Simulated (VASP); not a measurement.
**A VASP 6.6.1 single-point calculation on CsBr**

INCAR

```
EDIFF = 1E-7
ISMEAR = -1
GGA = PE
LASPH = .TRUE.
NBANDS = 15
ISPIN = 2
ENCUT = 520
NELM = 97
MAGMOM = 1
LCHARG = .FALSE.
LWAVE = .FALSE.
IBRION = -1
ISIF = 2
NSW = 0
SIGMA = 0.02
PREC = Accurate
LREAL = .FALSE.
```

KPOINTS

```
KPOINTS created by Atomic Simulation Environment
0
Gamma
6 6 6
0 0 0
```

POSCAR

```
Cs Br
 1.0000000000000000
     4.3196006074000000    0.0000000000000000    0.0000000000000000
     0.0000000000000000    4.3196006074000000    0.0000000000000000
     0.0000000000000000    0.0000000000000000    4.2055631512999998
 Cs  Br
   1   1
Cartesian
  0.0000000000000000  0.0000000000000000  0.0000000000000000
  2.1598003037000004  2.1598003037000004  2.1027815756500003
```

The recommended PBE PAW datasets give the neutral cell 16 valence electrons.

Command

```
mpirun -np 1 vasp_std
```

Standard output (part)

```
POSCAR found type information on POSCAR CsBr
 POSCAR found :  2 types and       2 ions
|     EEEEEEE  RRRRRR   RRRRRR   OOOOOOO  RRRRRR      ###     ###     ###     |
|     E        R     R  R     R  O     O  R     R     ###     ###     ###     |
|     E        R     R  R     R  O     O  R     R     ###     ###     ###     |
|     EEEEE    RRRRRR   RRRRRR   O     O  RRRRRR       #       #       #      |
|     E        R    R   R    R   O     O  R    R      ###     ###     ###     |
|     EEEEEEE  R     R  R     R  OOOOOOO  R     R     ###     ###     ###     |
|     ERROR: You have set 1 value(s) for MAGMOM; however for                  |
|     spin-polarized calculations (ISPIN=2), MAGMOM has to be a list of       |
|     NIONS values. NIONS=2 in your calculation.                              |
|       ---->  I REFUSE TO CONTINUE WITH THIS SICK JOB ... BYE!!! <----       |
```

VASP stopped before the first electronic step.

Find the fault in these files.

Too few starting moments. VASP stopped before the first electronic step.

The VASP run behind this (2 atoms in its input) lasted 0.9 s of wall time on one MPI rank of Intel Xeon Platinum 8488C. The host was shared with other jobs.
